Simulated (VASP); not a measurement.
# Si (R-3m) in VASP: a series of runs

Si is run at these levels: PBE; tasks: single point.

Everything below comes from runs of VASP 6.6.1. Logs are shortened: lines on timing, memory, paths and dates and some standing lists are left out, and cuts for length are marked.

### 1 The cell of the first run

The structure is trigonal, space group R-3m (No. 166). Conventional cell: a = 4.063 Å, b = 4.063 Å, c = 8.931 Å, α = 90.00°, β = 90.00°, γ = 120.00°. Si (site symmetry 3m) has 4 Si at 2.23 to 2.46 Å within 3.0 Å.

### 2 Single point, PBE

File INCAR:

```
  PREC = Accurate
  ENCUT = 520
  EDIFF = 1E-6
  ISMEAR = 0
  SIGMA = 0.02
  LREAL = False
  LASPH = True
  NELM = 80
  ALGO = Normal
  ISIF = 2
  LWAVE = False
  LCHARG = False
  GGA = PE
  ISYM = 0
  NBANDS = 11
```

File KPOINTS:

```
Automatic mesh
0
Gamma
  9 9 12
```

File POSCAR:

```
Si
1.0
    4.0626003765      0.0000000000      0.0000000000
   -2.0313001882      3.5183151314      0.0000000000
    2.0313001882     -1.1727717105      2.9770575036
Si
2
Direct
    0.0000000000      0.0000000000      0.0000000000
    0.7500000000      0.2500000000      0.7500000000
```

Potentials or basis: VASP PAW PBE potentials, release 64 (Si).

On the command line:

```sh
$ cat potpaw_PBE.64/Si/POTCAR > POTCAR
$ mpirun -np 1 vasp_std > vasp.out
```

OUTCAR:

```text
PREC = Accurate
   ENCUT = 520
   EDIFF = 1E-6
   ISMEAR = 0
   LREAL = False
   LASPH = True
   NELM = 80
   ISIF = 2
   GGA = PE
   ISYM = 0

 ion  position               nearest neighbor table
   1  0.000  0.000  0.000-   2 2.23   2 2.46   2 2.46   2 2.46
   2  0.750  0.250  0.750-   1 2.23   1 2.46   1 2.46   1 2.46

IMPORTANT INFORMATION: All symmetrisations will be switched off!
NOSYMM: (Re-)initialisation of all symmetry stuff for point group C_1.

----------------------------------------------------------------------------------------

                                     Primitive cell

  volume of cell :      42.5526

  direct lattice vectors                    reciprocal lattice vectors
     4.062600376  0.000000000  0.000000000     0.246147764  0.142113478 -0.111967382
    -2.031300188  3.518315131  0.000000000     0.000000000  0.284226956  0.111967382
     2.031300188 -1.172771710  2.977057504     0.000000000  0.000000000  0.335902145

  length of vectors
     4.062600376  4.062600376  3.790045556     0.305485936  0.305485936  0.335902145

  position of ions in fractional coordinates (direct lattice)
     0.000000000  0.000000000  0.000000000
     0.750000000  0.250000000  0.750000000

  ion indices of the primitive-cell ions
   primitive index   ion index
                 1           1
                 2           2

----------------------------------------------------------------------------------------

 KPOINTS: Automatic mesh

Automatic generation of k-mesh.
 Grid dimensions read from file:
 generate k-points for:    9    9   12

 Generating k-lattice:

  Cartesian coordinates                     Fractional coordinates (reciprocal lattice)
     0.027349752  0.015790386 -0.012440820     0.111111111  0.000000000  0.000000000
     0.000000000  0.031580773  0.012440820     0.000000000  0.111111111  0.000000000
     0.000000000  0.000000000  0.027991845     0.000000000  0.000000000  0.083333333

  Length of vectors
     0.033942882  0.033942882  0.027991845

  Shift w.r.t. Gamma in fractional coordinates (k-lattice)
     0.000000000  0.000000000  0.000000000

 -----------------------------------------------------------------------------
|                                                                             |
|           W    W    AA    RRRRR   N    N  II  N    N   GGGG   !!!           |
|           W    W   A  A   R    R  NN   N  II  NN   N  G    G  !!!           |
|           W    W  A    A  R    R  N N  N  II  N N  N  G       !!!           |
|           W WW W  AAAAAA  RRRRR   N  N N  II  N  N N  G  GGG   !            |
|           WW  WW  A    A  R   R   N   NN  II  N   NN  G    G                |
|           W    W  A    A  R    R  N    N  II  N    N   GGGG   !!!           |
|                                                                             |
|     Your reciprocal lattice and k-lattice belong to different lattice       |
|     classes:                                                                |
|                                                                             |
|        The reciprocal lattice is rhombohedral (trigonal),                   |
|        whereas your k-lattice is base-centered monoclinic.                  |
|                                                                             |
|     Results are often still useful ...                                      |
|                                                                             |
 -----------------------------------------------------------------------------

 WARNING: IBZKPT: internal override: KBLOWUP is changed to .FALSE.
      ... skipping the blow-up phase ...

 Subroutine IBZKPT returns following result:
 ===========================================

 Found    487 irreducible k-points:

 Following reciprocal coordinates:
            Coordinates               Weight
  0.000000  0.000000  0.000000      1.000000
  0.111111 -0.000000 -0.000000      2.000000
  0.222222 -0.000000 -0.000000      2.000000
  0.333333 -0.000000 -0.000000      2.000000
  0.444444 -0.000000 -0.000000      2.000000
  0.000000  0.111111  0.000000      2.000000
[... 16 lines left out ...]
 -0.111111  0.222222 -0.000000      2.000000
  0.000000  0.333333 -0.000000      2.000000
 [... further k-points ...]
   k-points           NKPTS =    487   k-points in BZ     NKDIM =    487   number of bands    NBANDS=     11
   number of dos      NEDOS =    301   number of ions     NIONS =      2
   total plane-waves  NPLWV =  25200
   dimension x,y,z NGX =    30 NGY =   30 NGZ =   28
   dimension x,y,z NGXF=    60 NGYF=   60 NGZF=   56
   ions per type =               2
   NGX,Y,Z   is equivalent  to a cutoff of  12.28, 12.28, 12.28 a.u.
   NGXF,Y,Z  is equivalent  to a cutoff of  24.55, 24.55, 24.56 a.u.
 SYSTEM =  unknown system
   PREC   = accura    normal or accurate (medium, high low for compatibility)
   ISTART =      0    job   : 0-new  1-cont  2-samecut
   ICHARG =      2    charge: 1-file 2-atom 10-const
   ISPIN  =      1    spin polarized calculation?
   LNONCOLLINEAR =      F non collinear calculations
   LSORBIT =      F    spin-orbit coupling
   LASPH  =      T    aspherical Exc in radial PAW
   ENCUT  =  520.0 eV  38.22 Ry    6.18 a.u.   7.55  7.55  7.05*2*pi/ulx,y,z
   NELM   =     80;   NELMIN=  2; NELMDL= -5     # of ELM steps
   EDIFF  = 0.1E-05   stopping-criterion for ELM
   LREAL  =      F    real-space projection
   EDIFFG = 0.1E-04   stopping-criterion for IOM
   NSW    =      0    number of steps for IOM
   IBRION =     -1    ionic relax: 0-MD 1-quasi-New 2-CG
   NFREE  =      0    steps in history (QN), initial steepest desc. (CG)
   ISIF   =      2    stress and relaxation
   ISYM   =      0    0-nonsym 1-usesym 2-fastsym
   POTIM  = 0.5000    time-step for ionic-motion
   TEBEG  =    0.0;   TEEND  =   0.0 temperature during run
   PSTRESS=    0.0 pullay stress
   NELECT =       8.0000    total number of electrons
   NUPDOWN=      -1.0000    fix difference up-down
   EMIN   =  10.00;   EMAX   =-10.00  energy-range for DOS
   EFERMI =   0.00;   METHOD = LEGACY
   ISMEAR =     0;   SIGMA  =   0.02  broadening in eV -4-tet -1-fermi 0-gaus
   EFERMI_NEDOS =   21; number of points for ismear=-14 and -15
   IALGO  =     38    algorithm
   IMIX   =      4    mixing-type and parameters
     AMIX     =   0.40;   BMIX     =  1.00
     AMIX_MAG =   1.60;   BMIX_MAG =  1.00
  volume/ion in A,a.u.               =      21.28       143.58
  Fermi-wavevector in a.u.,A,eV,Ry     =   0.937842  1.772264 11.966960  0.879547
  Thomas-Fermi vector in A             =   2.064993
   LORBIT       =      0    0 simple, 1 ext, 2 COOP (PROOUT), +10 PAW based schemes
   GGA     = PE    functional components
   LHFCALC =     F    Hartree Fock is set to
   AEXX    =    0.0000 exact exchange contribution
   IVDW    =     0    specifies the selected vdW correction
   LEPSILON=     F    determine dielectric tensor
   LRPA    =     F    only Hartree local field effects (RPA)
 non-spin polarized calculation
 Gauss-broadening in eV      SIGMA  =   0.02
  energy-cutoff  :      520.00
  volume of cell :       42.55
 maximum number of plane-waves:      1166
 NGX is ok and might be reduce to    30
   NGX = 15   NGY = 15   NGZ = 15

 number of electron       8.0000000 magnetization

 Free energy of the ion-electron system (eV)
  ---------------------------------------------------
  ext. energy  EPLUGINS =         0.00000000
  ---------------------------------------------------
  free energy    TOTEN  =       -10.63149879 eV

  energy without entropy =      -10.63149879  energy(sigma->0) =      -10.63149879

 E-fermi :   5.3165     XC(G=0):  -9.1722

 val. band max:        5.2324456776   @ k =   0.0000   0.0000   0.0000
 cond. band min:       5.6574696195   @ k =   0.0000   0.0000   0.5000
 fundamental gap:      0.4250239419
 Fermi energy:         5.3164737217

 k-point     1 :       0.0000    0.0000    0.0000
  band No.  band energies     occupation
      1      -6.3609      2.00000
      2       5.2121      2.00000
      3       5.2121      2.00000
      4       5.2324      2.00000
      5       7.1077      0.00000
      6       7.2425      0.00000
      7       7.2426      0.00000
      8       9.7359      0.00000
      9      13.0113      0.00000
     10      13.0113      0.00000
     11      13.1228      0.00000

 k-point     2 :       0.1111   -0.0000   -0.0000
  band No.  band energies     occupation
      1      -6.2177      2.00000
      2       3.7408      2.00000
      3       5.0328      2.00000
      4       5.0335      2.00000
      5       7.2807      0.00000
      6       7.5281      0.00000
      7       8.4338      0.00000
      8       9.9871      0.00000
      9      12.5528      0.00000
     10      12.6765      0.00000
     11      13.7905      0.00000

 k-point     3 :       0.2222   -0.0000   -0.0000
  band No.  band energies     occupation
      1      -5.7998      2.00000
      2       1.7474      2.00000
      3       4.6733      2.00000
      4       4.7198      2.00000
      5       7.2296      0.00000
      6       8.0085      0.00000
      7       9.2981      0.00000
      8      11.2331      0.00000
      9      12.1595      0.00000
     10      12.8103      0.00000
     11      14.3838      0.00000

 k-point     4 :       0.3333   -0.0000   -0.0000
  band No.  band energies     occupation
      1      -5.1617      2.00000
      2      -0.0049      2.00000
      3       4.3794      2.00000
      4       4.4806      2.00000
      5       6.9943      0.00000
      6       8.1836      0.00000
      7       9.5052      0.00000
      8      12.3955      0.00000
      9      12.6828      0.00000
     10      13.7142      0.00000
     11      14.7098      0.00000
[... 239 lines left out ...]
 k-point    22 :      -0.2222    0.2222    0.0000
  band No.  band energies     occupation
      1      -5.5484      2.00000
      2       2.1520      2.00000
      3       3.3731      2.00000
      4       3.9035      2.00000
      5       6.6369      0.00000
      6       8.6186      0.00000
      7      10.1887      0.00000
      8      10.4320      0.00000
      9      12.3341      0.00000
     10      13.8344      0.00000
     11      15.9213      0.00000

 k-point    23 :      -0.1111    0.2222   -0.0000
  band No.  band energies     occupation
      1      -5.8144      2.00000
      2       2.2722      2.00000
      3       4.2679      2.00000
      4       4.3762      2.00000
      5       7.3621      0.00000
      6       8.1975      0.00000
      7       9.2347      0.00000
      8      10.4401      0.00000
      9      11.9930      0.00000
     10      13.3319      0.00000
     11      14.9598      0.00000

 k-point    24 :       0.0000    0.3333   -0.0000
  band No.  band energies     occupation
      1      -5.1617      2.00000
      2      -0.0049      2.00000
      3       4.3794      2.00000
      4       4.4806      2.00000
      5       6.9943      0.00000
      6       8.1836      0.00000
      7       9.5052      0.00000
      8      12.3955      0.00000
      9      12.6828      0.00000
     10      13.7142      0.00000
     11      14.7098      0.00000

 [... further k-points ...]
[... 5 lines left out ...]
  --------------------------------------------------------------------------------------
  -------------------------------------------------------------------------------------
  Total       -2.4180203     -2.4181215      3.3827037     -0.0000931     -0.0001224      0.0002160
  in kB      -91.0425589    -91.0463707    127.3645224     -0.0035072     -0.0046071      0.0081309
  external PRESSURE =     -18.2414691 kB  Pullay stress =       0.0000000 kB

 VOLUME and BASIS-vectors are now :
 -----------------------------------------------------------------------------
  energy-cutoff  :      520.00
  volume of cell :       42.55
      direct lattice vectors                 reciprocal lattice vectors
     4.062600376  0.000000000  0.000000000     0.246147764  0.142113478 -0.111967382
    -2.031300188  3.518315131  0.000000000     0.000000000  0.284226956  0.111967382
     2.031300188 -1.172771710  2.977057504     0.000000000  0.000000000  0.335902145

 POSITION                                       TOTAL-FORCE (eV/Angst)
 -----------------------------------------------------------------------------------
      0.00000      0.00000      0.00000         0.000045     -0.000026     -1.370977
      4.06260     -0.00000      2.23279        -0.000045      0.000026      1.370977
 -----------------------------------------------------------------------------------
    total drift:                                0.000000      0.000000      0.000000

  FREE ENERGIE OF THE ION-ELECTRON SYSTEM (eV)
  ---------------------------------------------------
  free  energy   TOTEN  =       -10.6314987873 eV

  energy  without entropy=      -10.6314987873  energy(sigma->0) =      -10.63149879
```

Run time: 2.1 min. Hardware: 1 thread of Intel Xeon Platinum 8559C (Emerald Rapids), shared host; peak memory 0.29 GiB.

Results:

- Free energy: -10.6315 eV
- Pressure: -1.8 GPa
- Largest force: 1.371 eV/Å
- Band gap on the k mesh: 0.43 eV, indirect (least direct gap 1.88 eV)

Forces in eV/Å, atoms in the order of the input:
```
Si   0.000  0.000 -1.371
Si   0.000  0.000  1.371
```

Stress tensor (GPa, compression positive):
```
-9.10  0.00  0.00
 0.00 -9.10  0.00
 0.00  0.00 12.74
```

Levels at points of the mesh, in eV from the valence-band top:
```csv
k point,band 1,band 2,band 3,band 4,band 5,band 6,band 7,band 8
"(0.00, 0.00, 0.00)",-11.59,-0.02,-0.02,0.00,1.88,2.01,2.01,4.50
"(0.00, 0.00, 0.50)",-8.65,-6.95,-1.62,-1.62,0.43,3.03,3.03,6.99
```

Caveat: forces of over 1 eV/Å act on the atoms, so gaps and moduli don't describe the material at rest. A k mesh can miss the band edges.

### 3 Single point, PBE

This run uses another cell than the first one, of 22.15 Å³/atom, 1.041 times its volume.

File INCAR:

```
PREC     = Accurate       # precision mode
ENCUT    = 520            # plane-wave cutoff, eV
EDIFF    = 1E-6           # SCF threshold, eV
ISMEAR   = 0              # smearing method
SIGMA    = 0.02           # smearing width, eV
LREAL    = F              # projectors in reciprocal space
LASPH    = T              # aspherical terms in the spheres
NELM     = 80             # most SCF steps
ALGO     = Normal         # electronic algorithm
ISIF     = 2              # what is computed and relaxed
LWAVE    = F              # write WAVECAR
LCHARG   = T              # write CHGCAR
GGA      = PE             # functional
LELF     = T              # ELF
LVHAR    = T            
NBANDS   = 11             # bands
ISYM     = 0
```

KPOINTS is that of step 2.

File POSCAR:

```
Si
1.0
    4.0626003764      0.0000000000      0.0000281720
   -2.0313001881      3.5183151314     -0.0000281720
    2.0313208325     -1.1727836295      3.0999557025
Si
2
Direct
    0.0025562085     -0.0025562085     -0.0076676560
    0.7474437915      0.2525562085      0.7576676560
```

Potentials or basis: VASP PAW PBE potentials, release 64 (Si).

On the command line:

```sh
$ cat potpaw_PBE.64/Si/POTCAR > POTCAR
$ mpirun -np 1 vasp_std > vasp.out
```

OUTCAR:

```text
PREC = Accurate
   ENCUT = 520
   EDIFF = 1E-6
   ISMEAR = 0
   LREAL = F
   LASPH = T
   NELM = 80
   ISIF = 2
   GGA = PE
   ISYM = 0

 ion  position               nearest neighbor table
   1  0.003  0.997  0.992-   2 2.37   2 2.46   2 2.46   2 2.46
   2  0.747  0.253  0.758-   1 2.37   1 2.46   1 2.46   1 2.46

IMPORTANT INFORMATION: All symmetrisations will be switched off!
NOSYMM: (Re-)initialisation of all symmetry stuff for point group C_1.

----------------------------------------------------------------------------------------

                                     Primitive cell

  volume of cell :      44.3090

  direct lattice vectors                    reciprocal lattice vectors
     4.062600376  0.000000000  0.000028172     0.246148510  0.142113047 -0.107530163
    -2.031300188  3.518315131 -0.000028172    -0.000000746  0.284227386  0.107530163
     2.031320833 -1.172783630  3.099955702    -0.000002237  0.000001292  0.322587209

  length of vectors
     4.062600376  4.062600376  3.887339852     0.303888044  0.303888044  0.322587209

  position of ions in fractional coordinates (direct lattice)
     0.002556209  0.997443791  0.992332344
     0.747443791  0.252556209  0.757667656

[... 129 lines left out ...]
 fundamental gap:      0.2791268595
 Fermi energy:         5.2135524309

 k-point     1 :       0.0000    0.0000    0.0000
  band No.  band energies     occupation
      1      -6.4431      2.00000
      2       4.7215      2.00000
      3       4.7215      2.00000
      4       5.1200      2.00000
      5       6.6473      0.00000
      6       7.1465      0.00000
      7       7.1466      0.00000
      8       8.3259      0.00000
      9      12.4826      0.00000
     10      12.5436      0.00000
     11      12.5438      0.00000
[... 309 lines left out ...]
 k-point    24 :       0.2222    0.2222   -0.0000
  band No.  band energies     occupation
      1      -5.0254      2.00000
      2       0.0466      2.00000
      3       1.7927      2.00000
      4       4.0410      2.00000
      5       7.5794      0.00000
      6       9.0235      0.00000
      7       9.3961      0.00000
      8      10.7502      0.00000
      9      11.4403      0.00000
     10      14.1776      0.00000
     11      15.1963      0.00000

 [... further k-points ...]
[... 5 lines left out ...]
  --------------------------------------------------------------------------------------
  -------------------------------------------------------------------------------------
  Total       -2.4442664     -2.4442303      0.0012544      0.0000327     -0.0000015      0.0000015
  in kB      -88.3827305    -88.3814274      0.0453568      0.0011811     -0.0000530      0.0000555
  external PRESSURE =     -58.9062670 kB  Pullay stress =       0.0000000 kB

 VOLUME and BASIS-vectors are now :
 -----------------------------------------------------------------------------
  energy-cutoff  :      520.00
  volume of cell :       44.31
      direct lattice vectors                 reciprocal lattice vectors
     4.062600376  0.000000000  0.000028172     0.246148510  0.142113047 -0.107530163
    -2.031300188  3.518315131 -0.000028172    -0.000000746  0.284227386  0.107530163
     2.031320833 -1.172783630  3.099955702    -0.000002237  0.000001292  0.322587209

 POSITION                                       TOTAL-FORCE (eV/Angst)
 -----------------------------------------------------------------------------------
      0.00002      2.34553      3.07616         0.000003     -0.000001      0.004156
      4.06261     -0.00001      2.34875        -0.000003      0.000001     -0.004156
 -----------------------------------------------------------------------------------
    total drift:                                0.000000      0.000000      0.000000

  FREE ENERGIE OF THE ION-ELECTRON SYSTEM (eV)
  ---------------------------------------------------
  free  energy   TOTEN  =       -10.7246089627 eV

  energy  without entropy=      -10.7246089627  energy(sigma->0) =      -10.72460896
```

It took 87 s on 1 thread of Intel Xeon Platinum 8559C (Emerald Rapids), shared host; peak memory 0.3 GiB.

What came out:

```
Free energy            : -10.7246 eV
Pressure               : -5.9 GPa
Largest force          : 0.004 eV/Å
Band gap on the k mesh : 0.28 eV, indirect (least direct gap 1.53 eV)
```

Forces in eV/Å, atoms in the order of the input:
```
Si   0.000  0.000  0.004
Si   0.000  0.000 -0.004
```

Stress tensor (GPa, compression positive):
```
-8.84  0.00  0.00
 0.00 -8.84  0.00
 0.00  0.00  0.00
```
